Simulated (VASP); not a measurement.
# SiC2N4 (P1) in VASP: notebook, part 2 of 3

VASP 6.6.1.

## 3. Single point, PBEsol

Input file INCAR:

```
  PREC = Accurate
  ENCUT = 520
  EDIFF = 1E-6
  ISMEAR = -1
  SIGMA = 0.0259
  LREAL = Auto
  LASPH = T
  NELM = 120
  ALGO = Normal
  ISIF = 2
  LWAVE = F
  LCHARG = F
  GGA = PS
  NBANDS = 84
  GGA_COMPAT = F
  ISYM = -1
```

Input file KPOINTS:

```
explicit points
4
Reciprocal
  0.25000000   0.25000000   0.25000000 2
  0.25000000   0.25000000   0.75000000 2
  0.25000000   0.75000000   0.25000000 2
  0.25000000   0.75000000   0.75000000 2
```

Input file POSCAR:

```
SiC2N4
1.0
   -6.7343633169      6.7343633169      0.0000000000
    0.0000000000      6.7343633169     -6.7343633169
   -6.7343633169      0.0000000000     -6.7343633169
Si C N
4 8 16
Direct
   -0.0038847028      0.0882380371     -0.0347536937
    0.6276871771      0.4375238402      0.4273905883
    0.7498424517      0.8399265430      0.7186439567
    0.3699735050      0.1943289868      0.1696757282
    0.8883343857      0.9579134948      0.3417868018
    0.5056474294      0.3117848564      0.7991976742
    0.3679168146      0.9640264706      0.8322031700
    1.0023701844      0.3258817347      0.3074992991
    0.8626488840      0.4601805478      0.8591688223
    0.4858441468      0.8194207441      0.3055743956
    0.8926662725      0.9538163740      0.8313560966
    0.5054581019      0.3095620776      0.2957232044
    0.9429426660      1.0096927029      0.1831361692
    0.5596462980      0.3620086095      0.6433718076
    0.5284421604      0.9095390628      0.7763001867
    0.1538492135      0.2764364517      0.2483891084
    0.8760921742      0.3088768607      0.9153975974
    0.5278792267      0.6642621269      0.3653205781
    0.8145358725      0.9296269306      0.7818390919
    0.4506712598      0.2541194942      0.2489816663
    0.2160083191      1.0317136414      0.8701154399
    0.8451666820      0.3721657686      0.3497893400
    0.8305582483      0.9034511080      0.4968514234
    0.4583121454      0.2864616014     -0.0495450697
    0.9447211563      0.9927283672      0.8968217507
    0.5586937210      0.3648688650      0.3430619037
    0.8337262538      0.6176445054      0.8007702059
    0.4407484955     -0.0241404410      0.2382631326
```

Potentials or basis: VASP PAW PBE potentials, release 64 (Si, C, N).

Command:

```sh
> cat potpaw_PBE.64/Si/POTCAR potpaw_PBE.64/C/POTCAR potpaw_PBE.64/N/POTCAR > POTCAR
> mpirun -np 1 vasp_std > vasp.out
```

OUTCAR:

```text
PREC = Accurate
   ENCUT = 520
   EDIFF = 1E-6
   ISMEAR = -1
   LREAL = Auto
   LASPH = T
   NELM = 120
   ISIF = 2
   GGA = PS
   ISYM = -1

 ion  position               nearest neighbor table
   1  0.996  0.088  0.965-  25 1.69  13 1.70  21 1.72  17 1.76
   2  0.628  0.438  0.427-  14 1.68  22 1.69  26 1.76  18 1.77
   3  0.750  0.840  0.719-  19 1.70  23 1.73  15 1.73  27 1.73
   4  0.370  0.194  0.170-  16 1.69  28 1.70  20 1.71  24 1.73
[... 512 lines left out ...]
  -------------------------------------------------------------------------------------
  Total      -14.0649969    -13.8093140    -14.5065781     -2.4866690      3.4282488      2.8335462
  in kB      -36.8918640    -36.2212192    -38.0501119     -6.5224227      8.9921448      7.4322662
  external PRESSURE =     -37.0543984 kB  Pullay stress =       0.0000000 kB

 VOLUME and BASIS-vectors are now :
 -----------------------------------------------------------------------------
  energy-cutoff  :      520.00
  volume of cell :      610.83
      direct lattice vectors                 reciprocal lattice vectors
    -6.734363317  6.734363317  0.000000000    -0.074246068  0.074246068  0.074246068
     0.000000000  6.734363317 -6.734363317     0.074246068  0.074246068 -0.074246068
    -6.734363317  0.000000000 -6.734363317    -0.074246068 -0.074246068 -0.074246068

 POSITION                                       TOTAL-FORCE (eV/Angst)
 -----------------------------------------------------------------------------------
    -13.20852      7.30243     -7.09455        -0.020022      0.043282     -0.635362
     -7.10528      7.17352     -5.82465         1.767608     -0.116381      0.157499
     -9.88932     10.70608    -10.49598         0.509493     -0.687165      0.631388
     -3.63419      3.80022     -2.45134        -1.271896      1.211073      0.018790
     -8.28408     12.43330     -8.75265         1.171489      0.650511      1.030542
     -8.78730      5.50489     -7.48176         0.637075      1.212343      0.099768
[... 20 lines left out ...]
    -11.00729      9.77406     -9.55212        -0.556293     -0.982602      0.555702
     -4.57271      9.53995     -8.17634         0.149549     -0.117060     -0.078675
 -----------------------------------------------------------------------------------
    total drift:                                0.003772      0.017691      0.017168

  FREE ENERGIE OF THE ION-ELECTRON SYSTEM (eV)
  ---------------------------------------------------
  free  energy   TOTEN  =      -242.3911742760 eV

  energy  without entropy=     -242.3911742760  energy(sigma->0) =     -242.39117428
```

OSZICAR:

```text
N       E                     dE             d eps       ncg     rms          rms(c)
DAV:   1     0.929715664676E+03    0.92972E+03   -0.57316E+04   672   0.129E+03
DAV:   2    -0.139774674090E+03   -0.10695E+04   -0.10398E+04   904   0.307E+02
DAV:   3    -0.265221353964E+03   -0.12545E+03   -0.12456E+03   800   0.112E+02
DAV:   4    -0.268594417378E+03   -0.33731E+01   -0.33507E+01   840   0.210E+01
DAV:   5    -0.268697581758E+03   -0.10316E+00   -0.10292E+00   848   0.324E+00    0.348E+01
DAV:   6    -0.244507747745E+03    0.24190E+02   -0.76756E+01   792   0.262E+01    0.166E+01
DAV:   7    -0.242742070659E+03    0.17657E+01   -0.56032E+00   856   0.773E+00    0.873E+00
DAV:   8    -0.242368811378E+03    0.37326E+00   -0.14680E+00   808   0.385E+00    0.228E+00
DAV:   9    -0.242369049284E+03   -0.23791E-03   -0.78861E-02   832   0.106E+00    0.842E-01
DAV:  10    -0.242383151454E+03   -0.14102E-01   -0.14291E-02   768   0.478E-01    0.263E-01
DAV:  11    -0.242388934090E+03   -0.57826E-02   -0.30583E-03   760   0.197E-01    0.115E-01
DAV:  12    -0.242391097004E+03   -0.21629E-02   -0.18264E-03   720   0.169E-01    0.515E-02
DAV:  13    -0.242391175916E+03   -0.78912E-04   -0.32705E-04   840   0.736E-02    0.260E-02
DAV:  14    -0.242391172948E+03    0.29672E-05   -0.48497E-05   776   0.277E-02    0.136E-02
DAV:  15    -0.242391173821E+03   -0.87269E-06   -0.15587E-05   840   0.152E-02    0.677E-03
DAV:  16    -0.242391174276E+03   -0.45503E-06   -0.24031E-06   560   0.713E-03
   1 F= -.24239117E+03 E0= -.24239117E+03  d E =-.586018E-11
```

Wall time 3.9 min (1 thread of AMD EPYC 9R45 (Zen 5), shared host); peak memory 0.74 GiB.

What came out:

- Free energy: -242.3912 eV
- Pressure: -3.7 GPa
- Largest force: 4.591 eV/Å
- Band gap on the k mesh: 3.99 eV

Forces in eV/Å, atoms in the order of the input:
```
Si  -0.020  0.043 -0.635
Si   1.768 -0.116  0.157
Si   0.509 -0.687  0.631
Si  -1.272  1.211  0.019
C    1.171  0.651  1.031
C    0.637  1.212  0.100
C   -2.414  3.018  2.478
C    3.014 -2.607 -1.534
C    1.524  1.109 -1.025
C    0.560  0.297  0.117
C   -0.524  0.291 -1.825
C    0.489 -0.538  0.358
N   -0.696 -0.525 -0.556
N    0.174 -0.274  0.408
N    0.359 -0.880 -0.892
N   -1.567  1.661  1.665
N   -1.030  0.259  0.954
N   -1.169 -0.604  0.985
N    0.304 -0.431  0.798
N   -0.311  0.263 -0.361
N    1.279 -1.199 -1.710
N   -0.641  0.629 -0.110
N   -0.558 -0.323 -0.508
N   -0.766 -1.928 -0.736
N    0.630 -0.352  0.718
N   -1.045  0.920 -1.003
N   -0.556 -0.983  0.556
N    0.150 -0.117 -0.079
```

Levels at points of the mesh, in eV from the valence-band top:
| k point | band 62 | band 63 | band 64 | band 65 | band 66 | band 67 |
| --- | --- | --- | --- | --- | --- | --- |
| (0.25, 0.25, 0.25) | -0.09 | -0.06 | 0.00 | 3.99 | 4.12 | 4.33 |

Caveat: the cell stands under tension; the atoms stand as in a frame of molecular dynamics; the PAW data sets were made with another functional, which shifts forces and pressure a little; a shifted mesh leaves out Γ, where band edges can lie. A k mesh can miss the band edges.

## 4. Single point, PBEsol

Input file INCAR:

```
SYSTEM = SiC2N4
PREC = Accurate
ENCUT = 520
EDIFF = 1E-6
ISMEAR = -1
SIGMA = 0.0259
LREAL = Auto
LASPH = .True.
NELM = 120
ALGO = Normal
ISIF = 2
LWAVE = .False.
LCHARG = .False.
GGA = PS
NBANDS = 84
GGA_COMPAT = .False.
ISYM = -1
```

KPOINTS is that of step 3.

Input file POSCAR:

```
SiC2N4
1.0
   -6.7343633169      6.7343633169      0.0000000000
    0.0000000000      6.7343633169     -6.7343633169
   -6.7343633169      0.0000000000     -6.7343633169
Si C N
4 8 16
Direct
    0.0139652400      0.0776910861     -0.0256258820
    0.6202976886      0.4401768750      0.4315309203
    0.7646533544      0.8319293505      0.7146302143
    0.3724436717      0.1967167403      0.1737098141
    0.8993529477      0.9248439989      0.3468748848
    0.4810493357      0.3260468580      0.8052753831
    0.3894054087      0.9706762455      0.8404967528
    0.9978799307      0.3461770460      0.2931026895
    0.8884952769      0.4581176950      0.8457712677
    0.4809240083      0.8097157435      0.3066782861
    0.8802530723      0.9596939897      0.8470632978
    0.5116963309      0.3098692336      0.2958220260
    0.9307298560      0.9931210547      0.1894121151
    0.5472106755      0.3442223698      0.6550346770
    0.5414476215      0.9009610433      0.7828146110
    0.1533878485      0.2772928059      0.2502065037
    0.9430816547      0.2997982742      0.8887752588
    0.5353740703      0.6547081428      0.3566076535
    0.8188019031      0.9067171183      0.8059401082
    0.4640402296      0.2545176759      0.2445566748
    0.2299554430      1.0272535315      0.9037765285
    0.8426255361      0.4042719960      0.3331460443
    0.8415626294      0.8902713171      0.5037002520
    0.4225072017      0.2726176052     -0.0409802660
    0.9537397520      0.9991617148      0.8907862136
    0.5656153107      0.3628448429      0.3463697888
    0.8292642878      0.6154764459      0.7954866329
    0.4276436932     -0.0267554617      0.2427397993
```

Command:

```sh
> cat potpaw_PBE.64/Si/POTCAR potpaw_PBE.64/C/POTCAR potpaw_PBE.64/N/POTCAR > POTCAR
> mpirun -np 1 vasp_std > vasp.out
```

It took 3.8 min on 1 thread of AMD EPYC 9R45 (Zen 5), shared host; peak memory 0.74 GiB.

The run converged. Its results:

```
Free energy            : -242.2151 eV
Pressure               : -3.9 GPa
Largest force          : 4.995 eV/Å
Band gap on the k mesh : 3.80 eV
```

Forces on the atoms (eV/Å):
```
Si   1.128  0.709  0.770
Si  -0.884  0.129  0.910
Si  -0.791 -1.301 -1.789
Si  -0.555 -1.306 -0.006
C    1.532  0.952 -0.971
C   -0.671 -0.718  0.476
C    1.427 -2.188 -1.467
C   -0.548 -0.269  0.812
C   -0.099 -0.745  0.682
C    2.971  3.161 -2.476
C   -1.370  0.974 -0.308
C   -1.304  1.200 -1.145
N   -1.916 -1.210 -0.866
N    2.010  2.570  1.710
N   -0.680  1.152  0.578
N   -0.110  0.262 -0.429
N    0.419  0.346 -1.140
N    0.037 -0.138 -0.638
N    0.720 -0.187  0.534
N    1.218 -1.116  1.126
N   -1.160  1.068  1.323
N    0.508 -1.258 -1.147
N    1.093  1.411  1.953
N   -0.781 -0.202 -1.116
N    0.678 -0.401 -0.002
N    0.360 -0.654  0.473
N   -1.003 -0.587  0.707
N   -2.229 -1.653  1.445
```

Stress tensor (GPa, compression positive):
```
-3.92  0.07  0.83
 0.07 -4.49  1.13
 0.83  1.13 -3.27
```

Levels at points of the mesh, in eV from the valence-band top:
| k point | band 61 | band 62 | band 63 | band 64 | band 65 | band 66 | band 67 | band 68 |
| --- | --- | --- | --- | --- | --- | --- | --- | --- |
| (0.25, 0.25, 0.25) | -0.28 | -0.23 | -0.06 | 0.00 | 3.80 | 4.02 | 4.06 | 4.22 |

Caveat: the cell stands under tension; the atoms stand as in a frame of molecular dynamics; the PAW data sets were made with another functional, which shifts forces and pressure a little; a shifted mesh leaves out Γ, where band edges can lie. A k mesh can miss the band edges.

(Part 2 of 3 ends here.)
